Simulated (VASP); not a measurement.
# K2ScCuF6 (Fm-3m) in VASP: further runs

Runs on K2ScCuF6. Level: r2SCAN. Tasks: single point, relaxation of cell and atoms.

All numbers are computed with VASP 6.6.1; they aren't measurements. Logs are shortened: lines on timing, memory, paths and dates and some standing lists are left out, and cuts for length are marked.

### Step 1. The cell of the first run

It takes space group Fm-3m (No. 225, cubic). Conventional cell: a = 8.487 Å, b = 8.487 Å, c = 8.487 Å, α = 90.00°, β = 90.00°, γ = 90.00°. K (site symmetry -43m) has 12 F at 3.00 Å and 4 Sc at 3.68 Å and 4 Cu at 3.68 Å within 4.0 Å. Sc (site symmetry m-3m) has 6 F at 2.02 Å within 2.7 Å. Cu (site symmetry m-3m) has 6 F at 2.23 Å within 2.9 Å. F (site symmetry 4mm) has 1 Sc at 2.02 Å and 1 Cu at 2.23 Å within 2.7 Å.

### Step 2. Single point, r2SCAN

POSCAR

```
K2ScCuF6
1.0
    0.0000000000      4.2435443137      4.2435443137
    4.2435443137      0.0000000000      4.2435443137
    4.2435443137      4.2435443137      0.0000000000
K Sc Cu F
2 1 1 6
Direct
    0.7500000000      0.7500000000      0.7500000000
    0.2500000000      0.2500000000      0.2500000000
    0.0000000000      0.0000000000      0.0000000000
    0.5000000000      0.5000000000      0.5000000000
    0.7622776315      0.2377223685      0.2377223685
    0.2377223685      0.2377223685      0.7622776315
    0.2377223685      0.7622776315      0.7622776315
    0.2377223685      0.7622776315      0.2377223685
    0.7622776315      0.2377223685      0.7622776315
    0.7622776315      0.7622776315      0.2377223685
```

INCAR.step1

```
SYSTEM = K2ScCuF6
PREC = Accurate
ENCUT = 520
ISMEAR = 0
SIGMA = 0.01
LREAL = .False.
LASPH = .True.
NELM = 80
NBANDS = 52
GGA = PE
ALGO = Normal
EDIFF = 1E-4
LWAVE = .True.
LCHARG = .False.
```

INCAR.step2

```
SYSTEM = K2ScCuF6
PREC = Accurate
ENCUT = 520
EDIFF = 1E-7
ISMEAR = 0
SIGMA = 0.01
LREAL = .False.
LASPH = .True.
NELM = 80
ALGO = Normal
ISIF = 2
LWAVE = .False.
LCHARG = .False.
METAGGA = R2SCAN
LMIXTAU = .True.
NBANDS = 52
ISTART = 1
```

KPOINTS

```
regular mesh
0
Gamma
  2 2 2
  0 0 0
```

Potentials or basis: VASP PAW PBE potentials, release 64 (K_sv, Sc_sv, Cu, F).

Command:

```console
$ cat potpaw_PBE.64/K_sv/POTCAR potpaw_PBE.64/Sc_sv/POTCAR potpaw_PBE.64/Cu/POTCAR potpaw_PBE.64/F/POTCAR > POTCAR
$ cp INCAR.step1 INCAR
$ mpirun -np 1 vasp_std > vasp.out
$ cp INCAR.step2 INCAR
$ mpirun -np 1 vasp_std > vasp.out
```

OUTCAR:

```text
SYSTEM = K2ScCuF6
   PREC = Accurate
   ENCUT = 520
   EDIFF = 1E-7
   ISMEAR = 0
   LREAL = .False.
   LASPH = .True.
   NELM = 80
   ISIF = 2
   METAGGA = R2SCAN
   ISTART = 1

 ion  position               nearest neighbor table
   1  0.750  0.750  0.750-
   2  0.250  0.250  0.250-
   3  0.000  0.000  0.000-   5 2.02   6 2.02   7 2.02   8 2.02   9 2.02  10 2.02
   4  0.500  0.500  0.500-   5 2.23   6 2.23   7 2.23   8 2.23   9 2.23  10 2.23
   5  0.762  0.238  0.238-   3 2.02   4 2.23
   6  0.238  0.238  0.762-   3 2.02   4 2.23
   7  0.238  0.762  0.762-   3 2.02   4 2.23
   8  0.238  0.762  0.238-   3 2.02   4 2.23
   9  0.762  0.238  0.762-   3 2.02   4 2.23
  10  0.762  0.762  0.238-   3 2.02   4 2.23

  LATTYP: Found a face centered cubic cell.
 ALAT       =     8.4870886274

  Lattice vectors:

 A1 = (   0.0000000000,   4.2435443137,   4.2435443137)
 A2 = (   4.2435443137,   0.0000000000,   4.2435443137)
 A3 = (   4.2435443137,   4.2435443137,   0.0000000000)

Analysis of symmetry for initial positions (statically):
=====================================================================
 Subroutine PRICEL returns:
 Original cell was already a primitive cell.

 Routine SETGRP: Setting up the symmetry group for a
 face centered cubic supercell.

 Subroutine GETGRP returns: Found 48 space group operations
 (whereof 48 operations were pure point group operations)
 out of a pool of 48 trial point group operations.

The static configuration has the point symmetry O_h .

Analysis of symmetry for dynamics (positions and initial velocities):
=====================================================================
 Subroutine PRICEL returns:
 Original cell was already a primitive cell.

 Routine SETGRP: Setting up the symmetry group for a
 face centered cubic supercell.

 Subroutine GETGRP returns: Found 48 space group operations
 (whereof 48 operations were pure point group operations)
 out of a pool of 48 trial point group operations.

The dynamic configuration has the point symmetry O_h .

 Subroutine INISYM returns: Found 48 space group operations
 (whereof 48 operations are pure point group operations),
 and found     1 'primitive' translations

----------------------------------------------------------------------------------------

                                     Primitive cell

  volume of cell :     152.8327

  direct lattice vectors                    reciprocal lattice vectors
     0.000000000  4.243544314  4.243544314    -0.117826035  0.117826035  0.117826035
     4.243544314  0.000000000  4.243544314     0.117826035 -0.117826035  0.117826035
     4.243544314  4.243544314  0.000000000     0.117826035  0.117826035 -0.117826035

  length of vectors
     6.001277921  6.001277921  6.001277921     0.204080679  0.204080679  0.204080679

  position of ions in fractional coordinates (direct lattice)
     0.750000000  0.750000000  0.750000000
     0.250000000  0.250000000  0.250000000
     0.000000000  0.000000000  0.000000000
     0.500000000  0.500000000  0.500000000
     0.762277631  0.237722369  0.237722369
     0.237722369  0.237722369  0.762277631
     0.237722369  0.762277631  0.762277631
     0.237722369  0.762277631  0.237722369
     0.762277631  0.237722369  0.762277631
     0.762277631  0.762277631  0.237722369

  ion indices of the primitive-cell ions
   primitive index   ion index
                 1           1
                 2           2
                 3           3
                 4           4
                 5           5
                 6           6
                 7           7
                 8           8
                 9           9
                10          10

----------------------------------------------------------------------------------------

 KPOINTS: regular mesh

Automatic generation of k-mesh.
 Grid dimensions read from file:
 generate k-points for:    2    2    2

 Generating k-lattice:

  Cartesian coordinates                     Fractional coordinates (reciprocal lattice)
    -0.058913017  0.058913017  0.058913017     0.500000000  0.000000000  0.000000000
     0.058913017 -0.058913017  0.058913017     0.000000000  0.500000000  0.000000000
     0.058913017  0.058913017 -0.058913017     0.000000000  0.000000000  0.500000000

  Length of vectors
     0.102040339  0.102040339  0.102040339

  Shift w.r.t. Gamma in fractional coordinates (k-lattice)
     0.000000000  0.000000000  0.000000000

 Subroutine IBZKPT returns following result:
 ===========================================

 Found      3 irreducible k-points:

 Following reciprocal coordinates:
            Coordinates               Weight
  0.000000  0.000000  0.000000      1.000000
  0.500000  0.000000  0.000000      4.000000
  0.500000  0.500000  0.000000      3.000000
   k-points           NKPTS =      3   k-points in BZ     NKDIM =      3   number of bands    NBANDS=     52
   number of dos      NEDOS =    301   number of ions     NIONS =     10
   total plane-waves  NPLWV = 110592
   dimension x,y,z NGX =    48 NGY =   48 NGZ =   48
   dimension x,y,z NGXF=    96 NGYF=   96 NGZF=   96
   ions per type =               2   1   1   6
   NGX,Y,Z   is equivalent  to a cutoff of  13.30, 13.30, 13.30 a.u.
   NGXF,Y,Z  is equivalent  to a cutoff of  26.59, 26.59, 26.59 a.u.
 SYSTEM =  K2ScCuF6
   PREC   = accura    normal or accurate (medium, high low for compatibility)
   ISTART =      1    job   : 0-new  1-cont  2-samecut
   ICHARG =      0    charge: 1-file 2-atom 10-const
   ISPIN  =      1    spin polarized calculation?
   LNONCOLLINEAR =      F non collinear calculations
   LSORBIT =      F    spin-orbit coupling
   LASPH  =      T    aspherical Exc in radial PAW
   ENCUT  =  520.0 eV  38.22 Ry    6.18 a.u.  11.16 11.16 11.16*2*pi/ulx,y,z
   NELM   =     80;   NELMIN=  2; NELMDL=  0     # of ELM steps
   EDIFF  = 0.1E-06   stopping-criterion for ELM
   LREAL  =      F    real-space projection
   EDIFFG = 0.1E-05   stopping-criterion for IOM
   NSW    =      0    number of steps for IOM
   IBRION =     -1    ionic relax: 0-MD 1-quasi-New 2-CG
   NFREE  =      0    steps in history (QN), initial steepest desc. (CG)
   ISIF   =      2    stress and relaxation
   ISYM   =      2    0-nonsym 1-usesym 2-fastsym
   POTIM  = 0.5000    time-step for ionic-motion
   TEBEG  =    0.0;   TEEND  =   0.0 temperature during run
   PSTRESS=    0.0 pullay stress
   NELECT =      82.0000    total number of electrons
   NUPDOWN=      -1.0000    fix difference up-down
   EMIN   =  10.00;   EMAX   =-10.00  energy-range for DOS
   EFERMI =   0.00;   METHOD = LEGACY
   ISMEAR =     0;   SIGMA  =   0.01  broadening in eV -4-tet -1-fermi 0-gaus
   EFERMI_NEDOS =   21; number of points for ismear=-14 and -15
   IALGO  =     38    algorithm
   IMIX   =      4    mixing-type and parameters
     AMIX     =   0.40;   BMIX     =  1.00
     AMIX_MAG =   1.60;   BMIX_MAG =  1.00
  volume/ion in A,a.u.               =      15.28       103.14
  Fermi-wavevector in a.u.,A,eV,Ry     =   1.330273  2.513851 24.077219  1.769626
  Thomas-Fermi vector in A             =   2.459372
   LORBIT       =      0    0 simple, 1 ext, 2 COOP (PROOUT), +10 PAW based schemes
   METAGGA = R2SCAN    functional components
   LHFCALC =     F    Hartree Fock is set to
   AEXX    =    0.0000 exact exchange contribution
   IVDW    =     0    specifies the selected vdW correction
   LEPSILON=     F    determine dielectric tensor
   LRPA    =     F    only Hartree local field effects (RPA)
 non-spin polarized calculation
 Gauss-broadening in eV      SIGMA  =   0.01
  energy-cutoff  :      520.00
  volume of cell :      152.83
 maximum number of plane-waves:      4140
 NGX is ok and might be reduce to    48
   NGX = 23   NGY = 23   NGZ = 23

 number of electron      82.0000020 magnetization

 Free energy of the ion-electron system (eV)
  ---------------------------------------------------
  ext. energy  EPLUGINS =         0.00000000
  ---------------------------------------------------
  free energy    TOTEN  =       -84.17058441 eV

  energy without entropy =      -84.17058441  energy(sigma->0) =      -84.17058441

 E-fermi :   2.7845     XC(G=0):  -9.7033

 val. band max:        2.6722246345   @ k =   0.5000   0.0000   0.0000
 cond. band min:       4.2416463096   @ k =   0.0000   0.0000   0.0000
 fundamental gap:      1.5694216751
 Fermi energy:         2.7845193332

 k-point     1 :       0.0000    0.0000    0.0000
  band No.  band energies     occupation
      1     -50.1203      2.00000
      2     -29.8033      2.00000
      3     -29.7816      2.00000
      4     -28.1384      2.00000
      5     -28.1383      2.00000
      6     -28.1383      2.00000
[... 44 lines left out ...]
     51       8.0957      0.00000
     52       8.0957      0.00000

 k-point     2 :       0.5000    0.0000    0.0000
  band No.  band energies     occupation
      1     -50.1203      2.00000
      2     -29.7923      2.00000
      3     -29.7911      2.00000
      4     -28.1401      2.00000
      5     -28.1377      2.00000
      6     -28.1377      2.00000
[... 44 lines left out ...]
     51       8.9387      0.00000
     52       8.9423      0.00000

 k-point     3 :       0.5000    0.5000    0.0000
  band No.  band energies     occupation
      1     -50.1203      2.00000
      2     -29.7957      2.00000
      3     -29.7870      2.00000
      4     -28.1391      2.00000
      5     -28.1391      2.00000
      6     -28.1366      2.00000
[... 44 lines left out ...]
     51       8.8438      0.00000
     52       9.2899      0.00000

------------------------ aborting loop because EDIFF is reached ----------------------------------------

  FORCE on cell =-STRESS in cart. coord.  units (eV):
  Direction    XX          YY          ZZ          XY          YZ          ZX
  --------------------------------------------------------------------------------------
  -------------------------------------------------------------------------------------
  Total       -1.3922475     -1.3922475     -1.3922475      0.0000000      0.0000000      0.0000000
  in kB      -14.5952252    -14.5952252    -14.5952252      0.0000000      0.0000000      0.0000000
  external PRESSURE =     -14.5952252 kB  Pullay stress =       0.0000000 kB

 VOLUME and BASIS-vectors are now :
 -----------------------------------------------------------------------------
  energy-cutoff  :      520.00
  volume of cell :      152.83
      direct lattice vectors                 reciprocal lattice vectors
     0.000000000  4.243544314  4.243544314    -0.117826035  0.117826035  0.117826035
     4.243544314  0.000000000  4.243544314     0.117826035 -0.117826035  0.117826035
     4.243544314  4.243544314  0.000000000     0.117826035  0.117826035 -0.117826035

 POSITION                                       TOTAL-FORCE (eV/Angst)
 -----------------------------------------------------------------------------------
      6.36532      6.36532      6.36532         0.000000     -0.000000     -0.000000
      2.12177      2.12177      2.12177         0.000000      0.000000      0.000000
      0.00000      0.00000      0.00000         0.000000      0.000000      0.000000
      4.24354      4.24354      4.24354         0.000000     -0.000000      0.000000
      2.01757      4.24354      4.24354         0.138608      0.000000      0.000000
      4.24354      4.24354      2.01757         0.000000      0.000000      0.138608
      6.46952      4.24354      4.24354        -0.138608      0.000000      0.000000
      4.24354      2.01757      4.24354         0.000000      0.138608      0.000000
      4.24354      6.46952      4.24354         0.000000     -0.138608      0.000000
      4.24354      4.24354      6.46952         0.000000      0.000000     -0.138608
 -----------------------------------------------------------------------------------
    total drift:                               -0.000000     -0.000000     -0.000000

  FREE ENERGIE OF THE ION-ELECTRON SYSTEM (eV)
  ---------------------------------------------------
  free  energy   TOTEN  =       -84.1705844146 eV

  energy  without entropy=      -84.1705844146  energy(sigma->0) =      -84.17058441
```

Wall time 5.4 min (1 thread of Oxide Virtual Turin-like, shared host); peak memory 0.35 GiB.

What came out:

```yaml
Free_energy: -84.1706 eV
Pressure: -1.5 GPa
Largest_force: 0.139 eV/Å
Band_gap_on_the_k_mesh: 1.57 eV (least direct gap 1.71 eV)
```

Forces on the atoms (eV/Å):
```
K    0.000  0.000  0.000
K    0.000  0.000  0.000
Sc   0.000  0.000  0.000
Cu   0.000  0.000  0.000
F    0.139  0.000  0.000
F    0.000  0.000  0.139
F   -0.139  0.000  0.000
F    0.000  0.139  0.000
F    0.000 -0.139  0.000
F    0.000  0.000 -0.139
```

Levels at points of the mesh, in eV from the valence-band top:
```csv
k point,band 39,band 40,band 41,band 42,band 43,band 44
"(0.00, 0.00, 0.00)",-0.57,-0.14,-0.14,1.57,2.39,2.39
"(0.50, 0.00, 0.00)",-0.51,0.00,0.00,2.38,2.40,2.40
"(0.50, 0.50, 0.00)",-0.50,-0.14,-0.10,2.43,2.46,2.46
```

Caveat: the k points lie up to 0.64 Å⁻¹ apart; the PAW data sets were made with another functional, which shifts forces and pressure a little. A k mesh can miss the band edges.

### Step 3. Relaxation of cell and atoms, r2SCAN, target pressure -2 GPa, at which the enthalpy is minimised

This run uses another cell than the first one, of 15.66 Å³/atom.

POSCAR

```
K2ScCuF6
1.0
    0.0000000000      4.2785180000      4.2785180000
    4.2785180000      0.0000000000      4.2785180000
    4.2785180000      4.2785180000      0.0000000000
K Sc Cu F
2 1 1 6
Direct
    0.7500000000      0.7500000000      0.7500000000
    0.2500000000      0.2500000000      0.2500000000
    0.0000000000      0.0000000000      0.0000000000
    0.5000000000      0.5000000000      0.5000000000
    0.7623190000      0.2376810000      0.2376810000
    0.2376810000      0.2376810000      0.7623190000
    0.2376810000      0.7623190000      0.7623190000
    0.2376810000      0.7623190000      0.2376810000
    0.7623190000      0.2376810000      0.7623190000
    0.7623190000      0.7623190000      0.2376810000
```

INCAR.step1

```
SYSTEM = K2ScCuF6
PREC = Accurate
ENCUT = 600
ISMEAR = 0
SIGMA = 0.01
LREAL = .FALSE.
LASPH = .TRUE.
NELM = 80
GGA = PE
ALGO = Normal
EDIFF = 1E-4
LWAVE = .TRUE.
LCHARG = .FALSE.
```

INCAR.step2

```
SYSTEM = K2ScCuF6
PREC = Accurate
ENCUT = 600
EDIFF = 1E-6
ISMEAR = 0
SIGMA = 0.01
LREAL = .FALSE.
LASPH = .TRUE.
NELM = 80
ALGO = Normal
ISIF = 3
LWAVE = .FALSE.
LCHARG = .FALSE.
METAGGA = R2SCAN
LMIXTAU = .TRUE.
IBRION = 2
NSW = 80
EDIFFG = -0.1
PSTRESS = -20.0
ISTART = 1
```

KPOINTS

```
regular mesh
0
G
  2 2 2
  0 0 0
```

Potentials or basis: VASP PAW PBE potentials, release 64 (K_sv, Sc_sv, Cu, F).

Command:

```console
$ cat potpaw_PBE.64/K_sv/POTCAR potpaw_PBE.64/Sc_sv/POTCAR potpaw_PBE.64/Cu/POTCAR potpaw_PBE.64/F/POTCAR > POTCAR
$ cp INCAR.step1 INCAR
$ mpirun -np 1 vasp_std > vasp.out
$ cp INCAR.step2 INCAR
$ mpirun -np 1 vasp_std > vasp.out
```

It took 10 min on 1 thread of Oxide Virtual Turin-like, shared host; peak memory 0.36 GiB.

The run converged. Its results:

| Quantity | Value |
| --- | --- |
| Free energy | -84.1883 eV |
| Relaxed volume | 15.36 Å³/atom |
| Relaxed cell | a = 6.012 Å, b = 6.012 Å, c = 6.012 Å, α = 60.00°, β = 60.00°, γ = 60.00° |
| Space group after relaxing (to 0.1 Å) | Fm-3m (No. 225) |
| Energy change on relaxing (the run minimises the enthalpy) | -4.9 meV/atom |
| Ionic steps | 4 |
| Pressure after relaxing | -2.0 GPa |
| Largest force after relaxing | 0.042 eV/Å |
| Band gap on the k mesh | 1.55 eV (least direct gap 1.70 eV) |

Forces in eV/Å, atoms in the order of the input:
```
K    0.000  0.000  0.000
K    0.000  0.000  0.000
Sc   0.000  0.000  0.000
Cu   0.000  0.000  0.000
F    0.042  0.000  0.000
F    0.000  0.000  0.042
F   -0.042  0.000  0.000
F    0.000  0.042  0.000
F    0.000 -0.042  0.000
F    0.000  0.000 -0.042
```

Step by step:
| step | energy change (eV) | largest force (eV/Å) | pressure (GPa) | volume (Å³) |
| --- | --- | --- | --- | --- |
| 1 | 0.0000 | 0.0253 | -3.07 | 156.64 |
| 2 | -0.0379 | 0.1016 | -2.08 | 154.28 |
| 3 | -0.0388 | 0.1052 | -2.07 | 154.21 |
| 4 | -0.0486 | 0.0419 | -2.04 | 153.62 |

Final structure:
```
CELL_PARAMETERS angstrom
0.00000 4.25083 4.25083
4.25083 0.00000 4.25083
4.25083 4.25083 0.00000
ATOMIC_POSITIONS crystal
K 0.75000 0.75000 0.75000
K 0.25000 0.25000 0.25000
Sc 0.00000 0.00000 0.00000
Cu 0.50000 0.50000 0.50000
F 0.76189 0.23811 0.23811
F 0.23811 0.23811 0.76189
F 0.23811 0.76189 0.76189
F 0.23811 0.76189 0.23811
F 0.76189 0.23811 0.76189
F 0.76189 0.76189 0.23811
```

Levels at points of the mesh, in eV from the valence-band top:
```tsv
k point	band 39	band 40	band 41	band 42	band 43	band 44
(0.00, 0.00, 0.00)	-0.57	-0.14	-0.14	1.55	2.33	2.33
(0.50, 0.00, 0.00)	-0.51	0.00	0.00	2.32	2.33	2.33
(0.50, 0.50, 0.00)	-0.50	-0.14	-0.10	2.36	2.40	2.40
```

Caveat: the k points lie up to 0.64 Å⁻¹ apart in the final cell; the cell is relaxed towards a set pressure, so the run minimises the enthalpy, not the energy; the PAW data sets were made with another functional, which shifts forces and pressure a little; the relaxation stopped at a loose force limit of 0.1 eV/Å, so its end isn't a converged minimum.
